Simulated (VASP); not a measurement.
# CdS (Hawleyite) (F-43m) in VASP: further runs, part 2 of 2

VASP 6.6.1. The steps go on from the part before.

### 3 Single point, r2SCAN+D4

Input file POSCAR:

```
CdS
1.0
    0.0000000000      2.9255950604      2.9255950604
    2.9255950604      0.0000000000      2.9255950604
    2.9255950604      2.9255950604      0.0000000000
Cd S
1 1
Direct
    0.0000000000      0.0000000000      0.0000000000
    0.2500000000      0.2500000000      0.2500000000
```

Input file INCAR.step1:

```
  ALGO = Normal
  EDIFF = 1E-4
  ENCUT = 520
  GGA = PE
  ISMEAR = 0
  LASPH = T
  LCHARG = F
  LREAL = F
  LWAVE = T
  NBANDS = 16
  NELM = 60
  PREC = Accurate
  SIGMA = 0.01
```

Input file INCAR.step2:

```
  ALGO = Normal
  EDIFF = 1E-7
  ENCUT = 520
  ISIF = 2
  ISMEAR = 0
  ISTART = 1
  IVDW = 13
  LASPH = T
  LCHARG = T
  LELF = T
  LMIXTAU = T
  LREAL = F
  LVHAR = T
  LWAVE = F
  METAGGA = R2SCAN
  NBANDS = 16
  NELM = 60
  PREC = Accurate
  SIGMA = 0.01
  VDW_A1 = 0.51559235
  VDW_A2 = 5.77342911
  VDW_S6 = 1.0
  VDW_S8 = 0.6018749
```

Input file KPOINTS:

```
k-points
0
Gamma
  8 8 8
```

Potentials or basis: VASP PAW PBE potentials, release 64 (Cd, S).

Command:

```bash
$ cat potpaw_PBE.64/Cd/POTCAR potpaw_PBE.64/S/POTCAR > POTCAR
$ cp INCAR.step1 INCAR
$ mpirun -np 1 vasp_std > vasp.out
$ cp INCAR.step2 INCAR
$ mpirun -np 1 vasp_std > vasp.out
```

OUTCAR:

```text
EDIFF = 1E-7
   ENCUT = 520
   ISIF = 2
   ISMEAR = 0
   ISTART = 1
   IVDW = 13
   LASPH = T
   LREAL = F
   METAGGA = R2SCAN
   NELM = 60
   PREC = Accurate

 ion  position               nearest neighbor table
   1  0.000  0.000  0.000-   2 2.53   2 2.53   2 2.53   2 2.53
   2  0.250  0.250  0.250-   1 2.53   1 2.53   1 2.53   1 2.53

  LATTYP: Found a face centered cubic cell.
 ALAT       =     5.8511901208

  Lattice vectors:

 A1 = (   0.0000000000,   2.9255950604,   2.9255950604)
 A2 = (   2.9255950604,   0.0000000000,   2.9255950604)
 A3 = (   2.9255950604,   2.9255950604,   0.0000000000)

Analysis of symmetry for initial positions (statically):
=====================================================================
 Subroutine PRICEL returns:
 Original cell was already a primitive cell.

 Routine SETGRP: Setting up the symmetry group for a
 face centered cubic supercell.

 Subroutine GETGRP returns: Found 24 space group operations
 (whereof 24 operations were pure point group operations)
 out of a pool of 48 trial point group operations.

The static configuration has the point symmetry T_d .

Analysis of symmetry for dynamics (positions and initial velocities):
=====================================================================
 Subroutine PRICEL returns:
 Original cell was already a primitive cell.

 Routine SETGRP: Setting up the symmetry group for a
 face centered cubic supercell.

 Subroutine GETGRP returns: Found 24 space group operations
 (whereof 24 operations were pure point group operations)
 out of a pool of 48 trial point group operations.

The dynamic configuration has the point symmetry T_d .

 Subroutine INISYM returns: Found 24 space group operations
 (whereof 24 operations are pure point group operations),
 and found     1 'primitive' translations

----------------------------------------------------------------------------------------

                                     Primitive cell

  volume of cell :      50.0810

  direct lattice vectors                    reciprocal lattice vectors
     0.000000000  2.925595060  2.925595060    -0.170905402  0.170905402  0.170905402
     2.925595060  0.000000000  2.925595060     0.170905402 -0.170905402  0.170905402
     2.925595060  2.925595060  0.000000000     0.170905402  0.170905402 -0.170905402

  length of vectors
     4.137416212  4.137416212  4.137416212     0.296016840  0.296016840  0.296016840

  position of ions in fractional coordinates (direct lattice)
     0.000000000  0.000000000  0.000000000
     0.250000000  0.250000000  0.250000000

  ion indices of the primitive-cell ions
   primitive index   ion index
                 1           1
                 2           2

----------------------------------------------------------------------------------------

 KPOINTS: k-points

Automatic generation of k-mesh.
 Grid dimensions read from file:
 generate k-points for:    8    8    8

 Generating k-lattice:

  Cartesian coordinates                     Fractional coordinates (reciprocal lattice)
    -0.021363175  0.021363175  0.021363175     0.125000000  0.000000000  0.000000000
     0.021363175 -0.021363175  0.021363175     0.000000000  0.125000000  0.000000000
     0.021363175  0.021363175 -0.021363175     0.000000000  0.000000000  0.125000000

  Length of vectors
     0.037002105  0.037002105  0.037002105

  Shift w.r.t. Gamma in fractional coordinates (k-lattice)
     0.000000000  0.000000000  0.000000000

 Subroutine IBZKPT returns following result:
 ===========================================

 Found     29 irreducible k-points:

 Following reciprocal coordinates:
            Coordinates               Weight
  0.000000  0.000000  0.000000      1.000000
  0.125000  0.000000  0.000000      8.000000
  0.250000  0.000000  0.000000      8.000000
  0.375000  0.000000  0.000000      8.000000
  0.500000  0.000000  0.000000      4.000000
  0.125000  0.125000  0.000000      6.000000
[... 16 lines left out ...]
  0.500000  0.250000  0.125000     48.000000
 -0.375000  0.250000  0.125000     24.000000
 [... further k-points ...]
   k-points           NKPTS =     29   k-points in BZ     NKDIM =     29   number of bands    NBANDS=     16
   number of dos      NEDOS =    301   number of ions     NIONS =      2
   total plane-waves  NPLWV =  32768
   dimension x,y,z NGX =    32 NGY =   32 NGZ =   32
   dimension x,y,z NGXF=    64 NGYF=   64 NGZF=   64
   ions per type =               1   1
   NGX,Y,Z   is equivalent  to a cutoff of  12.86, 12.86, 12.86 a.u.
   NGXF,Y,Z  is equivalent  to a cutoff of  25.72, 25.72, 25.72 a.u.
 SYSTEM =  unknown system
   PREC   = accura    normal or accurate (medium, high low for compatibility)
   ISTART =      1    job   : 0-new  1-cont  2-samecut
   ICHARG =      0    charge: 1-file 2-atom 10-const
   ISPIN  =      1    spin polarized calculation?
   LNONCOLLINEAR =      F non collinear calculations
   LSORBIT =      F    spin-orbit coupling
   LASPH  =      T    aspherical Exc in radial PAW
   ENCUT  =  520.0 eV  38.22 Ry    6.18 a.u.   7.69  7.69  7.69*2*pi/ulx,y,z
   NELM   =     60;   NELMIN=  2; NELMDL=  0     # of ELM steps
   EDIFF  = 0.1E-06   stopping-criterion for ELM
   LREAL  =      F    real-space projection
   EDIFFG = 0.1E-05   stopping-criterion for IOM
   NSW    =      0    number of steps for IOM
   IBRION =     -1    ionic relax: 0-MD 1-quasi-New 2-CG
   NFREE  =      0    steps in history (QN), initial steepest desc. (CG)
   ISIF   =      2    stress and relaxation
   ISYM   =      2    0-nonsym 1-usesym 2-fastsym
   POTIM  = 0.5000    time-step for ionic-motion
   TEBEG  =    0.0;   TEEND  =   0.0 temperature during run
   PSTRESS=    0.0 pullay stress
   NELECT =      18.0000    total number of electrons
   NUPDOWN=      -1.0000    fix difference up-down
   EMIN   =  10.00;   EMAX   =-10.00  energy-range for DOS
   EFERMI =   0.00;   METHOD = LEGACY
   ISMEAR =     0;   SIGMA  =   0.01  broadening in eV -4-tet -1-fermi 0-gaus
   EFERMI_NEDOS =   21; number of points for ismear=-14 and -15
   IALGO  =     38    algorithm
   IMIX   =      4    mixing-type and parameters
     AMIX     =   0.40;   BMIX     =  1.00
     AMIX_MAG =   1.60;   BMIX_MAG =  1.00
  volume/ion in A,a.u.               =      25.04       168.98
  Fermi-wavevector in a.u.,A,eV,Ry     =   1.163969  2.199583 18.433501  1.354824
  Thomas-Fermi vector in A             =   2.300513
   LORBIT       =      0    0 simple, 1 ext, 2 COOP (PROOUT), +10 PAW based schemes
   METAGGA = R2SCAN    functional components
   LHFCALC =     F    Hartree Fock is set to
   AEXX    =    0.0000 exact exchange contribution
   IVDW    =    13    specifies the selected vdW correction
   LEPSILON=     F    determine dielectric tensor
   LRPA    =     F    only Hartree local field effects (RPA)
 non-spin polarized calculation
 Gauss-broadening in eV      SIGMA  =   0.01
  energy-cutoff  :      520.00
  volume of cell :       50.08
 maximum number of plane-waves:      1365
   NGX = 15   NGY = 15   NGZ = 15

 number of electron      18.0000005 magnetization

 Free energy of the ion-electron system (eV)
  ---------------------------------------------------
  ext. energy  EPLUGINS =         0.00000000
  ---------------------------------------------------
  free energy    TOTEN  =       -29.68267579 eV

  energy without entropy =      -29.68267579  energy(sigma->0) =      -29.68267579

 E-fermi :   1.0506     XC(G=0):  -9.6878

 val. band max:        0.9703838095   @ k =   0.0000   0.0000   0.0000
 cond. band min:       2.5412093851   @ k =   0.0000   0.0000   0.0000
 fundamental gap:      1.5708255757
 Fermi energy:         1.0505880523

 k-point     1 :       0.0000    0.0000    0.0000
  band No.  band energies     occupation
      1     -11.8472      2.00000
      2      -6.9638      2.00000
      3      -6.9638      2.00000
      4      -6.9638      2.00000
      5      -6.4632      2.00000
      6      -6.4632      2.00000
[... 8 lines left out ...]
     15      12.9680      0.00000
     16      12.9680      0.00000
[... 419 lines left out ...]
 k-point    24 :      -0.3750    0.2500    0.1250
  band No.  band energies     occupation
      1     -11.3629      2.00000
      2      -6.7903      2.00000
      3      -6.7551      2.00000
      4      -6.4884      2.00000
      5      -6.4365      2.00000
      6      -5.9727      2.00000
[... 8 lines left out ...]
     15      13.8252      0.00000
     16      14.7804      0.00000

 [... further k-points ...]

------------------------ aborting loop because EDIFF is reached ----------------------------------------

  DFT-D4 for vdW energy calculation

  Edisp (eV):   -0.23455

  FORCE on cell =-STRESS in cart. coord.  units (eV):
  Direction    XX          YY          ZZ          XY          YZ          ZX
  --------------------------------------------------------------------------------------
  -------------------------------------------------------------------------------------
  Total       0.14511     0.14511     0.14511     0.00000     0.00000    -0.00000
  in kB       4.64245     4.64245     4.64245     0.00000     0.00000    -0.00000
  external pressure =        4.64 kB  Pullay stress =        0.00 kB

 VOLUME and BASIS-vectors are now :
 -----------------------------------------------------------------------------
  energy-cutoff  :      520.00
  volume of cell :       50.08
      direct lattice vectors                 reciprocal lattice vectors
     0.000000000  2.925595060  2.925595060    -0.170905402  0.170905402  0.170905402
     2.925595060  0.000000000  2.925595060     0.170905402 -0.170905402  0.170905402
     2.925595060  2.925595060  0.000000000     0.170905402  0.170905402 -0.170905402

 POSITION                                       TOTAL-FORCE (eV/Angst)
 -----------------------------------------------------------------------------------
      0.00000      0.00000      0.00000        -0.000000     -0.000000     -0.000000
      1.46280      1.46280      1.46280         0.000000      0.000000      0.000000
 -----------------------------------------------------------------------------------
    total drift:                               -0.000005     -0.000005     -0.000005

  FREE ENERGIE OF THE ION-ELECTRON SYSTEM (eV)
  ---------------------------------------------------
  free  energy   TOTEN  =       -29.9172220629 eV

  energy  without entropy=      -29.9172220629  energy(sigma->0) =      -29.91722206
```

Wall time 69 s (1 thread of Intel Xeon Platinum 8259CL at 2.50GHz (Skylake/Cascade Lake), shared host); peak memory 0.19 GiB.

Results:

```
Free energy                : -29.9172 eV
Pressure                   : 0.5 GPa
Band gap on the k mesh     : 1.57 eV, direct
Dispersion energy per atom : -0.117 eV
```

Levels at points of the mesh, in eV from the valence-band top:
```csv
k point,band 5,band 6,band 7,band 8,band 9,band 10,band 11,band 12,band 13,band 14
"(0.00, 0.00, 0.00)",-7.43,-7.43,0.00,0.00,0.00,1.57,7.08,7.08,7.08,11.91
"(0.50, 0.00, 0.00)",-7.40,-7.06,-4.41,-0.75,-0.75,3.46,7.48,7.48,7.87,11.55
"(0.50, 0.50, 0.00)",-7.35,-6.99,-3.94,-1.89,-1.89,3.86,4.75,9.75,11.49,11.49
```

Caveat: the PAW data sets were made with another functional, which shifts forces and pressure a little. r2SCAN opens gaps a little over a GGA but as a rule still falls short of measured ones.
